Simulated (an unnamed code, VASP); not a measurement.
# Cross-check of ZrO2 (Cubic zirconia) between VASP and the unnamed code, part 3 of 3

Aim: how closely do two programs agree when they are given the same cell, functional and k mesh? The cell is taken from a series of runs on this material, whose earlier steps may have relaxed, scaled, displaced or heated it; both programs get it as it stands.

VASP 6.6.1 and the unnamed code.

So far: Starting point; VASP: zone-centre phonons, LDA, pair 1; the unnamed code: zone-centre phonons, LDA, pair 1; Side by side.

## (5) VASP: zone-centre phonons, LDA, pair 2

Level of this step: LDA; plane waves and PAW (O, Zr_sv) (VASP).

Second derivatives magnify differences that forces hide, and they need a tight electronic threshold. The cell compared in this pair holds 31.43 Å³, against 31.11 Å³ for the pair before.

INCAR reads:

```
SYSTEM = ZrO2
PREC = Accurate
ENCUT = 600
EDIFF = 1E-08
NELM = 120
ISMEAR = 0
SIGMA = 0.01
LREAL = .FALSE.
ALGO = Normal
GGA = PW92
NBANDS = 18
LASPH = .TRUE.
LORBIT = 11
LWAVE = .FALSE.
LCHARG = .FALSE.
ISIF = 2
IBRION = 8
LEPSILON = .TRUE.
GGA_COMPAT = .FALSE.
EFERMI = MIDGAP
KPAR = 2
```

POSCAR reads:

```
ZrO2
1.0
    0.0000000000      2.5048313319      2.5048313319
    2.5048313319      0.0000000000      2.5048313319
    2.5048313319      2.5048313319      0.0000000000
O Zr
2 1
Direct
    0.2500000000      0.2500000000      0.2500000000
    0.7500000000      0.7500000000      0.7500000000
    0.0000000000      0.0000000000      0.0000000000
```

KPOINTS reads:

```
Automatic mesh
0
Gamma
8 8 8
0 0 0
```

Potentials, in the order of the species: O and Zr_sv (LDA family, release 64).

The run is started by

```console
$ mpirun -np 2 vasp_std
```

Numbers of over 12 decimals in the logs are rounded to 6 here.

Log:

```text
[banner, memory and clock lines left out]
running    2 mpi-ranks, on    1 nodes
[...]
[... a notice as in an earlier step ...]

 LDA part: xc-table for (Slater(with rela. corr.)+PW92), standard interpolation
 POSCAR, INCAR and KPOINTS ok, starting setup
[...]
entering main loop
       N       E                     dE             d eps       ncg     rms          rms(c)
DAV:   1     0.203015654880E+03    0.20302E+03   -0.15874E+04  1044   0.155E+03
DAV:   2    -0.272811197437E+02   -0.23030E+03   -0.22533E+03  1250   0.382E+02
DAV:   3    -0.371911616817E+02   -0.99100E+01   -0.98737E+01  1422   0.771E+01
DAV:   4    -0.374977948089E+02   -0.30663E+00   -0.30633E+00  1444   0.103E+01
[...]
DAV:  14    -0.313803148059E+02    0.75262E-07   -0.30696E-07  1330   0.422E-03    0.424E-03
DAV:  15    -0.313803147869E+02    0.18959E-07   -0.53473E-08  1134   0.233E-03    0.430E-04
DAV:  16    -0.313803147863E+02    0.55024E-09   -0.38010E-09   528   0.513E-04
   1 F= -.31380315E+02 E0= -.31380315E+02  d E =0.000000E+00
[...]
RMM:  17    -0.361741048949E+00   -0.34387E-08   -0.28467E-08  7999   0.174E-05    0.785E-07
 first order change of Fermi-energy   0.23142E-04
 force on displaced ion       1 direction 1 : -11.994  -0.000  -0.000
 Born effective charge ion    1 direction 1 :  -2.873   0.000   0.000
 Linear response progress:
  Degree of freedom:   2/  2
       N       E                     dE             d eps       ncg     rms          rms(c)
RMM:   1    -0.709418761338E+00   -0.70942E+00    0.18519E+00  2636   0.122E+01
RMM:   2    -0.664634957510E+00    0.44784E-01   -0.95653E-02  3288   0.218E+00    0.207E-01
RMM:   3    -0.666581195331E+00   -0.19462E-02   -0.30670E-02  3802   0.640E-01    0.779E-02
RMM:   4    -0.668254163980E+00   -0.16730E-02   -0.90551E-03  4846   0.276E-01    0.440E-02
[...]
RMM:  32    -0.668551754738E+00   -0.21334E-07   -0.66926E-09  3503   0.851E-06    0.595E-07
RMM:  33    -0.668551773194E+00   -0.18455E-07   -0.17009E-09  2988   0.716E-06    0.291E-07
RMM:  34    -0.668551775089E+00   -0.18955E-08   -0.27905E-09  2403   0.598E-06    0.282E-07
 first order change of Fermi-energy   0.20453E-04
 force on displaced ion       3 direction 1 :  -6.794   0.000   0.000
 Born effective charge ion    3 direction 1 :   5.746   0.000   0.000
 Born effective charges drift removed
 Linear response finished
```

Parts of OUTCAR (step 5):

```text
  Total        0.6064603      0.6064603      0.6064603     -0.0000000     -0.0000000      0.0000000
  in kB       30.9134506     30.9134506     30.9134506     -0.0000000     -0.0000000      0.0000000
  external PRESSURE =      30.9134506 kB  Pullay stress =       0.0000000 kB

 POSITION                                       TOTAL-FORCE (eV/Angst)
 -----------------------------------------------------------------------------------
      1.25242      1.25242      1.25242        -0.000000     -0.000000     -0.000000
      3.75725      3.75725      3.75725         0.000000      0.000000      0.000000
      0.00000      0.00000      0.00000         0.000000      0.000000     -0.000000
 -----------------------------------------------------------------------------------
    total drift:                                0.000000      0.000000      0.000000

 MACROSCOPIC STATIC DIELECTRIC TENSOR (including local field effects in DFT)
 ------------------------------------------------------
           5.802603    -0.000000     0.000000
          -0.000000     5.802603     0.000000
          -0.000000     0.000000     5.802603
 ------------------------------------------------------

 MACROSCOPIC STATIC DIELECTRIC TENSOR IONIC CONTRIBUTION
 ------------------------------------------------------
          27.995873     0.000000     0.000000
           0.000000    27.995873    -0.000000
           0.000000    -0.000000    27.995873
 ------------------------------------------------------

[... 1 part as in an earlier step ...]

[... 1 further part left out ...]
```

## (6) the unnamed code: zone-centre phonons, LDA, pair 2

The same cell, functional (in two slightly different forms) and mesh now go to the unnamed code, which takes its cutoff from its data sets.

The cell is taken from a series of runs on this material, whose earlier steps may have relaxed, scaled, displaced or heated it; both programs get it as it stands.

input.yaml reads:

```yaml
crystal:
  lattice:
    - [0.0, 2.5048313319, 2.5048313319]
    - [2.5048313319, 0.0, 2.5048313319]
    - [2.5048313319, 2.5048313319, 0.0]
  atoms:
    - { symbol: O, position: [0.25, 0.25, 0.25] }
    - { symbol: O, position: [0.75, 0.75, 0.75] }
    - { symbol: Zr, position: [0.0, 0.0, 0.0] }
kpoints:
  mp_grid: { grid: [8, 8, 8] }
hamiltonian:
  xc: lda
  pseudopotentials: { kind: paw, paw: { folder: soft_1 }, xc_functional: pbe }
scf:
  occupations: { method: fixed }
output:
  eigenvalues: true
phonons:
  method: dfpt
  dielectric: true
  rigid_motions: translations
```

The run is started by

```console
$ dft run input.yaml --threads 4 --pin off --max-ram 10240MiB --backend cpu --events-out ev --progress --plain --runs-dir out
```

Log:

```text
[...]
Crystal: 3 atoms, lattice volume = 31.432 Å³
Basis set: ecut = 420 eV, 609 PW (Γ), exchange–correlation on 48×48×48 points (8 copies of the dense FFT grid, shifted against one another)
Bands: 16, of which v1, the nominal top of the filled ones, is band 12 counted from 1 (11 counted from 0)
Symmetry: 48 space group operations
k-points: 95 of 512 (irreducible under 4 space group operations, time reversal used)
[...]
optical modes at Γ + LO–TO along q̂ = [1.0000, 0.0000, 0.0000]:
      ω (cm⁻¹)  modes    IR ((D/Å)²/amu)
[...]
optical modes at Γ + LO–TO along q̂ = [0.0000, 1.0000, 0.0000]:
      ω (cm⁻¹)  modes    IR ((D/Å)²/amu)
[...]
672.01      1            32.1597
  optical modes at Γ + LO–TO along q̂ = [0.0000, 0.0000, 1.0000]:
      ω (cm⁻¹)  modes    IR ((D/Å)²/amu)
        273.56      2            64.3194
        589.21      3             0.0000
        672.01      1            32.1597
[key lines of the parts left out:]
SCF converged after 9 iterations
Free energy (F): -5193.576550 eV
Fermi energy:    12.528556 eV
```

The job ended after 10 s (4 threads of Arm Neoverse N1, shared host; peak memory 0.46 GiB).

## (7) Comparison

Compared:

| quantity | unnamed code | VASP | difference |
| --- | --- | --- | --- |
| ε∞ xx | 5.79 | 5.80 | -0.18 % |
| ε∞ yy | 5.79 | 5.80 | -0.18 % |
| ε∞ zz | 5.79 | 5.80 | -0.18 % |
| Born charge of O1 (mean of the diagonal) (e) | -2.87 | -2.87 | 0.00 |
| Born charge of Zr3 (mean of the diagonal) (e) | 5.75 | 5.75 | 0.00 |
| optical mode 1 to 3 (cm⁻¹) | 273.6 | 279.1 | -1.98 % |
| optical mode 4 to 6 (cm⁻¹) | 589.2 | 591.7 | -0.41 % |

Modes are paired by rising frequency, not by their patterns, so a pair may set unlike modes beside each other; they are those without the splitting of longitudinal modes.

## (8) VASP: zone-centre phonons, LDA, pair 3

Second derivatives magnify differences that forces hide, and they need a tight electronic threshold. The cell compared in this pair holds 32.38 Å³, against 31.43 Å³ for the pair before.

INCAR is that of step 5.

POSCAR reads:

```
ZrO2
1.0
    0.0000000000      2.5298813070      2.5298813070
    2.5298813070      0.0000000000      2.5298813070
    2.5298813070      2.5298813070      0.0000000000
O Zr
2 1
Direct
    0.2500000000      0.2500000000      0.2500000000
    0.7500000000      0.7500000000      0.7500000000
    0.0000000000      0.0000000000      0.0000000000
```

KPOINTS is that of step 5.

The run is started by

```console
$ mpirun -np 2 vasp_std
```

Log:

```text
[... set-up lines as in an earlier step ...]
 entering main loop
       N       E                     dE             d eps       ncg     rms          rms(c)
DAV:   1     0.196710426361E+03    0.19671E+03   -0.15551E+04  1044   0.152E+03
DAV:   2    -0.269589085530E+02   -0.22367E+03   -0.21780E+03  1252   0.378E+02
DAV:   3    -0.371533110734E+02   -0.10194E+02   -0.10148E+02  1368   0.777E+01
DAV:   4    -0.375510016137E+02   -0.39769E+00   -0.39737E+00  1456   0.118E+01
[...]
DAV:  14    -0.313773717103E+02    0.78245E-07   -0.38043E-07  1348   0.460E-03    0.445E-03
DAV:  15    -0.313773716864E+02    0.23903E-07   -0.67622E-08  1150   0.257E-03    0.510E-04
DAV:  16    -0.313773716857E+02    0.66848E-09   -0.51400E-09   556   0.595E-04
   1 F= -.31377372E+02 E0= -.31377372E+02  d E =0.000000E+00
 Linear response reoptimize wavefunctions to high precision
DAV:   1    -0.313773716857E+02    0.86402E-11   -0.38214E-09  1134   0.391E-04
DAV:   2    -0.313773716857E+02   -0.86402E-11   -0.50611E-11   528   0.564E-05
 Linear response G [H, r] |phi>, progress :
  Direction:   1
[...]
RMM:  16    -0.361595810963E+00   -0.53432E-08   -0.67301E-08  8382   0.267E-05    0.596E-07
 first order change of Fermi-energy   0.22333E-04
 force on displaced ion       1 direction 1 : -10.717   0.000   0.000
 Born effective charge ion    1 direction 1 :  -2.869   0.000   0.000
 Linear response progress:
  Degree of freedom:   2/  2
       N       E                     dE             d eps       ncg     rms          rms(c)
RMM:   1    -0.709841185284E+00   -0.70984E+00    0.18377E+00  2622   0.121E+01
RMM:   2    -0.667345473806E+00    0.42496E-01   -0.96692E-02  3292   0.217E+00    0.202E-01
RMM:   3    -0.669125621208E+00   -0.17801E-02   -0.30239E-02  3793   0.639E-01    0.759E-02
RMM:   4    -0.670763713042E+00   -0.16381E-02   -0.89141E-03  4846   0.273E-01    0.446E-02
[...]
RMM:  27    -0.671061565411E+00   -0.56053E-08    0.11659E-07  2825   0.265E-05    0.129E-05
RMM:  28    -0.671061576511E+00   -0.11099E-07    0.11578E-07  2899   0.218E-05    0.133E-05
RMM:  29    -0.671061631716E+00   -0.55205E-07    0.10192E-07  4197   0.194E-05    0.117E-05
 first order change of Fermi-energy   0.23767E-04
 force on displaced ion       3 direction 1 :  -5.252   0.000   0.000
 Born effective charge ion    3 direction 1 :   5.738   0.000   0.000
 Born effective charges drift removed
 Linear response finished
```

From OUTCAR (step 8):

```text
  Total       -0.9868481     -0.9868481     -0.9868481      0.0000000      0.0000000      0.0000000
  in kB      -48.8236754    -48.8236754    -48.8236754      0.0000000      0.0000000      0.0000000
  external PRESSURE =     -48.8236754 kB  Pullay stress =       0.0000000 kB

 POSITION                                       TOTAL-FORCE (eV/Angst)
 -----------------------------------------------------------------------------------
      1.26494      1.26494      1.26494        -0.000000      0.000000      0.000000
      3.79482      3.79482      3.79482        -0.000000     -0.000000     -0.000000
      0.00000      0.00000      0.00000         0.000000      0.000000      0.000000
 -----------------------------------------------------------------------------------
    total drift:                                0.000000     -0.000000      0.000000

 MACROSCOPIC STATIC DIELECTRIC TENSOR (including local field effects in DFT)
 ------------------------------------------------------
           5.832489     0.000000     0.000000
           0.000000     5.832489    -0.000000
           0.000000     0.000000     5.832489
 ------------------------------------------------------

 MACROSCOPIC STATIC DIELECTRIC TENSOR IONIC CONTRIBUTION
 ------------------------------------------------------
          35.036712     0.000000    -0.000000
           0.000000    35.036712     0.000000
          -0.000000     0.000000    35.036712
 ------------------------------------------------------

[... 1 part as in an earlier step ...]

[... 1 further part left out ...]
```

## (9) the unnamed code: zone-centre phonons, LDA, pair 3

The same cell, functional (in two slightly different forms) and mesh now go to the unnamed code, which takes its cutoff from its data sets.

The cell is taken from a series of runs on this material, whose earlier steps may have relaxed, scaled, displaced or heated it; both programs get it as it stands.

input.yaml: that of step 6 with these lines changed.

```diff
@@ -2,5 +2,5 @@
   lattice:
-    - [0.0, 2.5048313319, 2.5048313319]
-    - [2.5048313319, 0.0, 2.5048313319]
-    - [2.5048313319, 2.5048313319, 0.0]
+    - [0.0, 2.529881307, 2.529881307]
+    - [2.529881307, 0.0, 2.529881307]
+    - [2.529881307, 2.529881307, 0.0]
   atoms:
```

The run is started by

```console
$ dft run input.yaml --threads 4 --pin off --max-ram 10240MiB --backend cpu --events-out ev --progress --plain --runs-dir out
```

Log:

```text
[...]
Crystal: 3 atoms, lattice volume = 32.384 Å³
Basis set: ecut = 420 eV, 609 PW (Γ), exchange–correlation on 48×48×48 points (8 copies of the dense FFT grid, shifted against one another)
Bands: 16, of which v1, the nominal top of the filled ones, is band 12 counted from 1 (11 counted from 0)
Symmetry: 48 space group operations
k-points: 95 of 512 (irreducible under 4 space group operations, time reversal used)
[...]
optical modes at Γ + LO–TO along q̂ = [1.0000, 0.0000, 0.0000]:
      ω (cm⁻¹)  modes    IR ((D/Å)²/amu)
[...]
optical modes at Γ + LO–TO along q̂ = [0.0000, 1.0000, 0.0000]:
      ω (cm⁻¹)  modes    IR ((D/Å)²/amu)
[...]
648.30      1            32.0657
  optical modes at Γ + LO–TO along q̂ = [0.0000, 0.0000, 1.0000]:
      ω (cm⁻¹)  modes    IR ((D/Å)²/amu)
        239.92      2            64.1314
        563.01      3             0.0000
        648.30      1            32.0657
[key lines of the parts left out:]
SCF converged after 9 iterations
Free energy (F): -5193.568885 eV
Fermi energy:    12.028946 eV
```

It took 10 s on 4 threads of Arm Neoverse N1, shared host; peak memory 0.46 GiB.

## (10) Comparison

Both answers:

| quantity | unnamed code | VASP | difference |
| --- | --- | --- | --- |
| ε∞ xx | 5.82 | 5.83 | -0.18 % |
| ε∞ yy | 5.82 | 5.83 | -0.18 % |
| ε∞ zz | 5.82 | 5.83 | -0.18 % |
| Born charge of O1 (mean of the diagonal) (e) | -2.87 | -2.87 | 0.00 |
| Born charge of Zr3 (mean of the diagonal) (e) | 5.74 | 5.74 | 0.00 |
| optical mode 1 to 3 (cm⁻¹) | 239.9 | 245.5 | -2.26 % |
| optical mode 4 to 6 (cm⁻¹) | 563.0 | 565.4 | -0.42 % |

Modes are paired by rising frequency, not by their patterns, so a pair may set unlike modes beside each other; they are those without the splitting of longitudinal modes.

## (11) Summary of results

* r.m.s. difference of the optical zone-centre modes, each program's sorted by frequency (zone-centre phonons, LDA, pair 1): 4.5 cm⁻¹
* difference in optical mode 1 to 3 (zone-centre phonons, LDA, pair 1): -2.0 %
* r.m.s. difference of the optical zone-centre modes, each program's sorted by frequency (zone-centre phonons, LDA, pair 2): 4.3 cm⁻¹
* difference in optical mode 1 to 3 (zone-centre phonons, LDA, pair 2): -2.0 %
* r.m.s. difference of the optical zone-centre modes, each program's sorted by frequency (zone-centre phonons, LDA, pair 3): 4.3 cm⁻¹
* difference in optical mode 1 to 3 (zone-centre phonons, LDA, pair 3): -2.3 %

What this shows: The r.m.s. difference of the optical zone-centre modes, each program's sorted by frequency is 4.5 cm⁻¹ (zone-centre phonons, LDA, pair 1). Among the rows given in per cent, the largest difference of the zone-centre phonons, LDA, pair 1 pair is in optical mode 1 to 3, -2.0 %. Among the rows given in per cent, the largest difference of the zone-centre phonons, LDA, pair 2 pair is in optical mode 1 to 3, -2.0 %. Among the rows given in per cent, the largest difference of the zone-centre phonons, LDA, pair 3 pair is in optical mode 1 to 3, -2.3 %. 1 further pair of this series is not shown here. Such differences can come from data sets, numerical settings and the points named under the comparisons, not from the functional's error against experiment.

[Lines on the potential files, build, host, timing and source positions are cut from VASP's logs without a mark.]

[Logs are printed without paths, hosts, clocks, repeated set-up lines and the standing remarks that a program may print on its own settings, such as how far it seeks lower states.]

[Hosts, paths, dates, database ids (printed as entryN), source tags and the programs' standing remarks are cut or masked in the printed files.]

[VASP runs that did not converge can be left out without a line of their own.]
